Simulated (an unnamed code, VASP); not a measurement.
# Cross-check of CrSBr between VASP and the unnamed code

Aim: how closely do two programs agree when they are given the same cell, functional and k mesh? The cell comes out of the VASP series on this material, whose earlier steps may have relaxed, scaled or displaced it; both programs get it as it stands.

Main program and level: unnamed code; plane waves, with VASP 6.6.1 beside it; relaxation of the atoms at LDA and band structure at LDA.

### 1. Set-up

Symmetry: Pmmn, No. 59, orthorhombic system. Conventional cell: a = 3.558 Å, b = 4.755 Å, c = 8.394 Å, α = 90.00°, β = 90.00°, γ = 90.00°. Nearest to Cr lie 4 S at 2.35 to 2.41 Å and 2 Br at 2.49 Å. Nearest to S lie 4 Cr at 2.35 to 2.41 Å. Nearest to Br lie 2 Cr at 2.49 Å. Farther neighbours and most contacts between anions are not listed.

Structure file:

```xyz
6
Lattice="3.5582 0.0000 0.0000 0.0000 4.7555 0.0000 0.0000 0.0000 8.3940" Properties=species:S:1:pos:R:3 pbc="T T T"
Cr    1.7791    0.0000    7.4139
Cr    0.0000    2.3777    0.9801
S     1.7791    2.3777    7.8365
S     0.0000    0.0000    0.5576
Br    0.0000    0.0000    5.6763
Br    1.7791    2.3777    2.7177
```

### 2. VASP: relaxation of the atoms, LDA

A relaxation sums small force errors into a geometry.

Lines of VASP's logs that name or quote its potential files are left out.

Contents of INCAR:

```
SYSTEM = CrSBr
PREC = Accurate
ENCUT = 400
EDIFF = 1E-06
NELM = 100
ISMEAR = 0
SIGMA = 0.02
LREAL = .FALSE.
ALGO = Normal
GGA = CA
NBANDS = 34
ISPIN = 2
MAGMOM = 3 3 0 0 0 0
LMAXMIX = 4
LORBIT = 11
LWAVE = .FALSE.
LCHARG = .FALSE.
KPAR = 4
IBRION = 2
NSW = 30
ISIF = 2
EDIFFG = -0.003
```

Contents of POSCAR:

```
CrSBr
1.0
    3.5581582800      0.0000000000      0.0000000000
    0.0000000000      4.7554720000      0.0000000000
    0.0000000000      0.0000000000      8.3940420000
Cr S Br
2 2 2
Direct
    0.5000000000      0.0000000000      0.8832352131
    0.0000000000      0.5000000000      0.1167647869
    0.5000000000      0.5000000000      0.9335756368
    0.0000000000      0.0000000000      0.0664243632
    0.0000000000      0.0000000000      0.6762294748
    0.5000000000      0.5000000000      0.3237705252
```

Contents of KPOINTS:

```
Automatic mesh
0
Gamma
8 6 4
0 0 0
```

Potentials, in the order of the species: Cr_pv, S and Br (LDA family, release 64).

Launch:

```
> mpirun -np 4 vasp_std
```

Numbers of over 12 decimals in the logs are rounded to 6 here.

What it wrote:

```text
[banner, memory and clock lines left out]
running    4 mpi-ranks, on    1 nodes
 distrk:  each k-point on    1 cores,    4 groups
 distr:  one band on    1 cores,    1 groups

 POSCAR found type information on POSCAR CrS Br
 POSCAR found :  3 types and       6 ions
 LDA part: xc-table for (Slater(with rela. corr.)+CA(PZ))
 , standard interpolation
 POSCAR, INCAR and KPOINTS ok, starting setup
 FFT: planning ... GRIDC
 FFT: planning ... GRID_SOFT
 FFT: planning ... GRID
 WAVECAR not read
 entering main loop
       N       E                     dE             d eps       ncg     rms          rms(c)
DAV:   1     0.401521396416E+03    0.40152E+03   -0.22250E+04  9160   0.113E+03
DAV:   2    -0.587289151788E+01   -0.40739E+03   -0.38941E+03  9196   0.322E+02
DAV:   3    -0.412352280260E+02   -0.35362E+02   -0.34783E+02  9736   0.958E+01
DAV:   4    -0.421187821906E+02   -0.88355E+00   -0.88190E+00  9472   0.153E+01
DAV:   5    -0.421449335333E+02   -0.26151E-01   -0.26148E-01 11740   0.246E+00    0.185E+01
DAV:   6    -0.407661897383E+02    0.13787E+01   -0.35293E+01  9628   0.497E+01    0.184E+01
DAV:   7    -0.385554554924E+02    0.22107E+01   -0.16654E+01  9316   0.428E+01    0.750E+00
DAV:   8    -0.384764581138E+02    0.78997E-01   -0.14985E+00  8652   0.733E+00    0.320E+00
DAV:   9    -0.384559207062E+02    0.20537E-01   -0.24985E-01 10598   0.385E+00    0.134E+00
DAV:  10    -0.384459563814E+02    0.99643E-02   -0.61751E-02  9158   0.228E+00    0.586E-01
DAV:  11    -0.384457735435E+02    0.18284E-03   -0.48636E-03 10418   0.416E-01    0.270E-01
DAV:  12    -0.384458666267E+02   -0.93083E-04   -0.38901E-04 10388   0.119E-01    0.149E-01
DAV:  13    -0.384458477470E+02    0.18880E-04   -0.87642E-05  9554   0.563E-02    0.616E-02
DAV:  14    -0.384458400746E+02    0.76724E-05   -0.40379E-05  9642   0.298E-02    0.230E-02
DAV:  15    -0.384458410127E+02   -0.93805E-06   -0.76646E-06  8546   0.167E-02
   1 F= -.38445841E+02 E0= -.38445841E+02  d E =-.384458E+02  mag=     6.0000
[...]
2 F= -.38446083E+02 E0= -.38446083E+02  d E =-.242094E-03  mag=     6.0000
[...]
3 F= -.38446187E+02 E0= -.38446187E+02  d E =-.346243E-03  mag=     6.0000
[...]
4 F= -.38446187E+02 E0= -.38446187E+02  d E =-.346434E-03  mag=     6.0000
[...]
5 F= -.38446203E+02 E0= -.38446203E+02  d E =-.159353E-04  mag=     6.0000
[...]
6 F= -.38446210E+02 E0= -.38446210E+02  d E =-.224834E-04  mag=     6.0000
[...]
7 F= -.38446222E+02 E0= -.38446222E+02  d E =-.116333E-04  mag=     6.0000
 trial-energy change:   -0.000012  1 .order   -0.000011   -0.000015   -0.000008
 step:   2.4676(harm=  2.4676)  dis= 0.00141  next Energy=   -38.446226 (dE=-0.164E-04)
 bond charge predicted
       N       E                     dE             d eps       ncg     rms          rms(c)
DAV:   1    -0.384462042732E+02    0.17254E-04   -0.31227E-03  9328   0.592E-01    0.274E-02
DAV:   2    -0.384462276083E+02   -0.23335E-04   -0.24065E-04  8338   0.958E-02    0.164E-02
DAV:   3    -0.384462275839E+02    0.24350E-07   -0.44963E-06  8316   0.143E-02
   8 F= -.38446228E+02 E0= -.38446228E+02  d E =-.176534E-04  mag=     6.0000
 curvature:  -2.25 expect dE=-0.275E-06 dE for cont linesearch -0.156E-07
 trial: gam=-0.07018 g(F)=  0.122E-06 g(S)=  0.000E+00 ort = 0.410E-06 (trialstep = 0.138E+01)
 search vector abs. value=  0.185E-06
 reached required accuracy - stopping structural energy minimisation
```

OUTCAR, selected parts (step 2):

```text
ion  position               nearest neighbor table
   1  0.500  0.000  0.883-   4 2.35   4 2.35   3 2.41   3 2.41   5 2.49   5 2.49
   2  0.000  0.500  0.117-   3 2.35   3 2.35   4 2.41   4 2.41   6 2.49   6 2.49
   3  0.500  0.500  0.934-   2 2.35   2 2.35   1 2.41   1 2.41
   4  0.000  0.000  0.066-   1 2.35   1 2.35   2 2.41   2 2.41
   5  0.000  0.000  0.676-   1 2.49   1 2.49
   6  0.500  0.500  0.324-   2 2.49   2 2.49

  LATTYP: Found a simple orthorhombic cell.
 ALAT       =     3.5581582800
 B/A-ratio  =     1.3364981616
 C/A-ratio  =     2.3590974149

 Subroutine GETGRP returns: Found  8 space group operations
 (whereof  4 operations were pure point group operations)

The static configuration has the point symmetry C_2v.
 The point group associated with its full space group is D_2h.

 Found     60 irreducible k-points:

   k-points           NKPTS =     60   k-points in BZ     NKDIM =     60   number of bands    NBANDS=     34

   dimension x,y,z NGX =    24 NGY =   32 NGZ =   56
   dimension x,y,z NGXF=    48 NGYF=   64 NGZF=  112

   ENCUT  =  400.0 eV  29.40 Ry    5.42 a.u.   5.80  7.75 13.69*2*pi/ulx,y,z

   NELECT =      50.0000    total number of electrons

 k-points in reciprocal lattice and weights: Automatic mesh
   0.00000000  0.00000000  0.00000000       0.005
   0.12500000  0.00000000  0.00000000       0.010
   0.25000000  0.00000000  0.00000000       0.010
   0.37500000  0.00000000  0.00000000       0.010
   0.50000000  0.00000000  0.00000000       0.005
   0.00000000  0.16666667  0.00000000       0.010
   0.12500000  0.16666667  0.00000000       0.021
   0.25000000  0.16666667  0.00000000       0.021
   0.37500000  0.16666667  0.00000000       0.021
[...]
0.37500000  0.50000000  0.50000000       0.010
   0.50000000  0.50000000  0.50000000       0.005

 average (electrostatic) potential at core
       1 -74.0017       2 -74.0017       3 -89.0852       4 -89.0852       5 -68.6059
       6 -68.6059

 E-fermi :   3.0885

 spin component 1
 k-point     1 :       0.0000    0.0000    0.0000
  band No.  band energies     occupation
    ...
     24       1.8923      1.00000
     25       1.9584      1.00000
     26       2.0416      1.00000
     27       2.6448      1.00000
     28       2.8781      1.00000
     29       3.2545      0.00000
     30       3.3285      0.00000
     31       4.7442      0.00000
     32       4.8928      0.00000
     33       6.8643      0.00000
    ...

 k-point     2 :       0.1250    0.0000    0.0000
  band No.  band energies     occupation
    ...
     24       1.9880      1.00000
     25       2.2058      1.00000
     26       2.2528      1.00000
     27       2.6552      1.00000
     28       2.8124      1.00000
     29       3.2786      0.00000
     30       3.3132      0.00000
     31       4.3772      0.00000
     32       4.5758      0.00000
     33       6.8677      0.00000
    ...

 k-point     3 :       0.2500    0.0000    0.0000
  band No.  band energies     occupation
    ...
     24       2.0770      1.00000
     25       2.3307      1.00000
     26       2.3517      1.00000
     27       2.6194      1.00000
     28       2.6898      1.00000
     29       3.2408      0.00000
     30       3.2693      0.00000
     31       4.2622      0.00000
     32       4.2769      0.00000
     33       6.8690      0.00000
    ...

 k-point     4 :       0.3750    0.0000    0.0000
  band No.  band energies     occupation
    ...
     24       2.1476      1.00000
     25       2.1782      1.00000
     26       2.2585      1.00000
     27       2.4041      1.00000
     28       2.6571      1.00000
     29       3.1892      0.00000
     30       3.2452      0.00000
     31       4.3708      0.00000
     32       4.5718      0.00000
     33       6.8670      0.00000
    ...

 k-point     5 :       0.5000    0.0000    0.0000
  band No.  band energies     occupation
    ...
     24       1.9371      1.00000
     25       2.0606      1.00000
     26       2.0606      1.00000
     27       2.5144      1.00000
     28       2.5144      1.00000
     29       3.2141      0.00000
     30       3.2141      0.00000
     31       4.6200      0.00000
     32       4.6200      0.00000
     33       6.8669      0.00000
    ...

 k-point     6 :       0.0000    0.1667    0.0000
  band No.  band energies     occupation
    ...
     24       2.0281      1.00000
     25       2.0995      1.00000
     26       2.1917      1.00000
     27       2.4118      1.00000
     28       2.4324      1.00000
     29       3.8146      0.00000
     30       4.3124      0.00000
     31       4.7934      0.00000
     32       4.9480      0.00000
     33       6.8668      0.00000
    ...

  Total       -3.8700591     -4.6185379     -1.1233050      0.0000000      0.0000000      0.0000000
  in kB      -43.6554180    -52.0984815    -12.6712142      0.0000000      0.0000000      0.0000000
  external PRESSURE =     -36.1417046 kB  Pullay stress =       0.0000000 kB

  energy-cutoff  :      400.00
  volume of cell :      142.03
      direct lattice vectors                 reciprocal lattice vectors
     3.558158280  0.000000000  0.000000000     0.281044271  0.000000000  0.000000000
     0.000000000  4.755472000  0.000000000     0.000000000  0.210284069  0.000000000
     0.000000000  0.000000000  8.394042000     0.000000000  0.000000000  0.119132118

 POSITION                                       TOTAL-FORCE (eV/Angst)
 -----------------------------------------------------------------------------------
      1.77908      0.00000      7.41589         0.000000      0.000000     -0.000976
      0.00000      2.37774      0.97816         0.000000      0.000000      0.000976
      1.77908      2.37774      7.83892         0.000000      0.000000     -0.000466
      0.00000      0.00000      0.55512         0.000000      0.000000      0.000466
      0.00000      0.00000      5.68316         0.000000      0.000000      0.000311
      1.77908      2.37774      2.71088         0.000000      0.000000     -0.000311
 -----------------------------------------------------------------------------------
    total drift:                                0.000000     -0.000000     -0.000000

  FREE ENERGIE OF THE ION-ELECTRON SYSTEM (eV)
  ---------------------------------------------------
  free  energy   TOTEN  =       -38.4462275839 eV

  energy  without entropy=      -38.4462275790  energy(sigma->0) =      -38.44622758

 reached required accuracy - stopping structural energy minimisation

 total charge
# of ion       s       p       d       tot
------------------------------------------
    1        0.286   6.280   4.119  10.685
    2        0.286   6.280   4.119  10.685
    3        1.332   2.388   0.000   3.720
    4        1.332   2.388   0.000   3.720
    5        1.614   3.225   0.024   4.863
    6        1.614   3.225   0.024   4.863
--------------------------------------------------
tot          6.463  23.785   8.286  38.534

 magnetization (x)
# of ion       s       p       d       tot
------------------------------------------
    1        0.040   0.030   2.775   2.845
    2        0.040   0.030   2.775   2.845
    3       -0.005  -0.084   0.000  -0.089
    4       -0.005  -0.084   0.000  -0.089
    5        0.001   0.017   0.007   0.025
    6        0.001   0.017   0.007   0.025
--------------------------------------------------
tot          0.071  -0.075   5.564   5.559

[... 6 further parts left out ...]
```

The run keeps the 8 symmetry operations of its start, so it cannot find a distortion of lower symmetry.

(Part 1 of 3 ends here.)

[Lines on the potential files, build, host, timing and source positions are cut from VASP's logs without a mark.]

[Logs are printed without paths, hosts, clocks, repeated set-up lines and the standing remarks that a program may print on its own settings, such as how far it seeks lower states.]

[Hosts, paths, dates, database ids (printed as entryN), source tags and the programs' standing remarks are cut or masked in the printed files.]
